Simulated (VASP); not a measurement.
CaC2:

```xyz
3
Lattice="-1.9343 1.9343 3.2021 1.9343 -1.9343 3.2021 1.9343 1.9343 -3.2021" Properties=species:S:1:pos:R:3 pbc="T T T"
Ca    0.0000    0.0000    0.0000
C     0.0000    0.0000    3.8290
C     0.0000    0.0000    2.5752
```

The cell comes from a database or a generator and needn't be the stable form of this composition.

| Item | Value |
| --- | --- |
| Program | VASP 6.6.1 |
| Task | relaxation of cell and atoms |
| Functional | LDA |
| Potentials or basis | VASP PAW LDA potentials, release 64 (Ca_sv, C) |
| Cutoff | 600 eV |
| k mesh | 10 × 10 × 10 |
| Occupations | gaussian, width 0.03 eV |
| Spin | no spin polarisation |

At the start: pressure -4.2 GPa; volume 15.97 Å³/atom.

Task: Where does the relaxation end?

Result: Over 11 steps the energy falls by 16.5 meV/atom and the volume is 14.82 Å³/atom (-7.2 %); space group I4/mmm (No. 139, to 0.05 Å).

Step by step:
```tsv
step	energy change (eV)	largest force (eV/Å)	pressure (GPa)	volume (Å³)
1	0.0000	0.1762	-4.17	47.92
2	-0.0419	0.8260	0.45	45.09
3	-0.0419	0.8494	0.64	44.99
4	-0.0242	1.8041	-1.31	43.92
5	-0.0476	0.0678	-0.04	44.65
6	-0.0484	0.0581	-0.10	44.63
7	-0.0494	0.0337	-0.22	44.58
8	-0.0492	0.1612	0.14	44.52
9	-0.0494	0.0247	-0.11	44.56
10	-0.0494	0.0120	-0.06	44.51
11	-0.0494	0.0026	0.01	44.45
```

Final structure:
```
CELL_PARAMETERS angstrom
-1.88096 1.88096 3.14118
1.88096 -1.88096 3.14118
1.88096 1.88096 -3.14118
ATOMIC_POSITIONS crystal
Ca 0.00000 0.00000 0.00000
C 0.59970 0.59970 0.00000
C 0.40030 0.40030 0.00000
```

Time and hardware: the LDA cell relaxation behind this (3 atoms in its input) needed 3.6 min of wall time on one MPI rank of Intel Xeon 6975P-C (Granite Rapids). The command was `mpirun -np 1 vasp_std > vasp.out`. The host was shared, so the time is rough.
